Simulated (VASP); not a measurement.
The system is Ca3GeSb.

```xyz
5
Lattice="5.0588 0.0000 0.0000 0.0000 5.0588 0.0000 0.0000 0.0000 5.0588" Properties=species:S:1:pos:R:3 pbc="T T T"
Ca    0.0000    2.5294    2.5294
Ca    2.5294    0.0000    2.5294
Ca    2.5294    2.5294    0.0000
Ge    0.0000    0.0000    0.0000
Sb    2.5294    2.5294    2.5294
```

```yaml
Program: VASP 6.6.1
Task: relaxation of cell and atoms
Functional: PBEsol
Potentials_or_basis: VASP PAW PBE potentials, release 64 (Ca_sv, Ge_d, Sb)
Cutoff: 500 eV
k_mesh: 4 × 4 × 4
Occupations: gaussian, width 0.1 eV
Spin: no spin polarisation
```

At the start: pressure 21.7 GPa; volume 25.89 Å³/atom.

Q: Where does the relaxation end?

A: Over 4 steps the energy falls by 586.2 meV/atom and the volume is 37.64 Å³/atom (+45.4 %); space group Pm-3m (No. 221, to 0.1 Å) before and after.

Step by step:
```csv
step,energy change (eV),largest force (eV/Å),pressure (GPa),volume (Å³)
1,0.0000,0.0000,21.71,129.46
2,-2.7877,0.0000,-2.21,206.97
3,-2.9293,0.0000,0.27,186.19
4,-2.9308,0.0000,-0.04,188.20
```

Final structure:
```
Ca Ge Sb
1.0
     5.73066    0.00000    0.00000
     0.00000    5.73066    0.00000
     0.00000    0.00000    5.73066
Ca Ge Sb
3 1 1
Direct
  0.00000 0.50000 0.50000
  0.50000 0.00000 0.50000
  0.50000 0.50000 0.00000
  0.00000 0.00000 0.00000
  0.50000 0.50000 0.50000
```

Caveat: the volume moved by over 15 % at a fixed basis, so the end points are rough; the PAW data sets were made with another functional, which shifts forces and pressure a little.

The PBEsol cell relaxation behind this (5 atoms in its input) took 3.4 min of wall time on one MPI rank of AMD EPYC (Zen 3). Command: `mpirun -np 1 vasp_std > vasp.out`. The host was shared, so the time is rough.
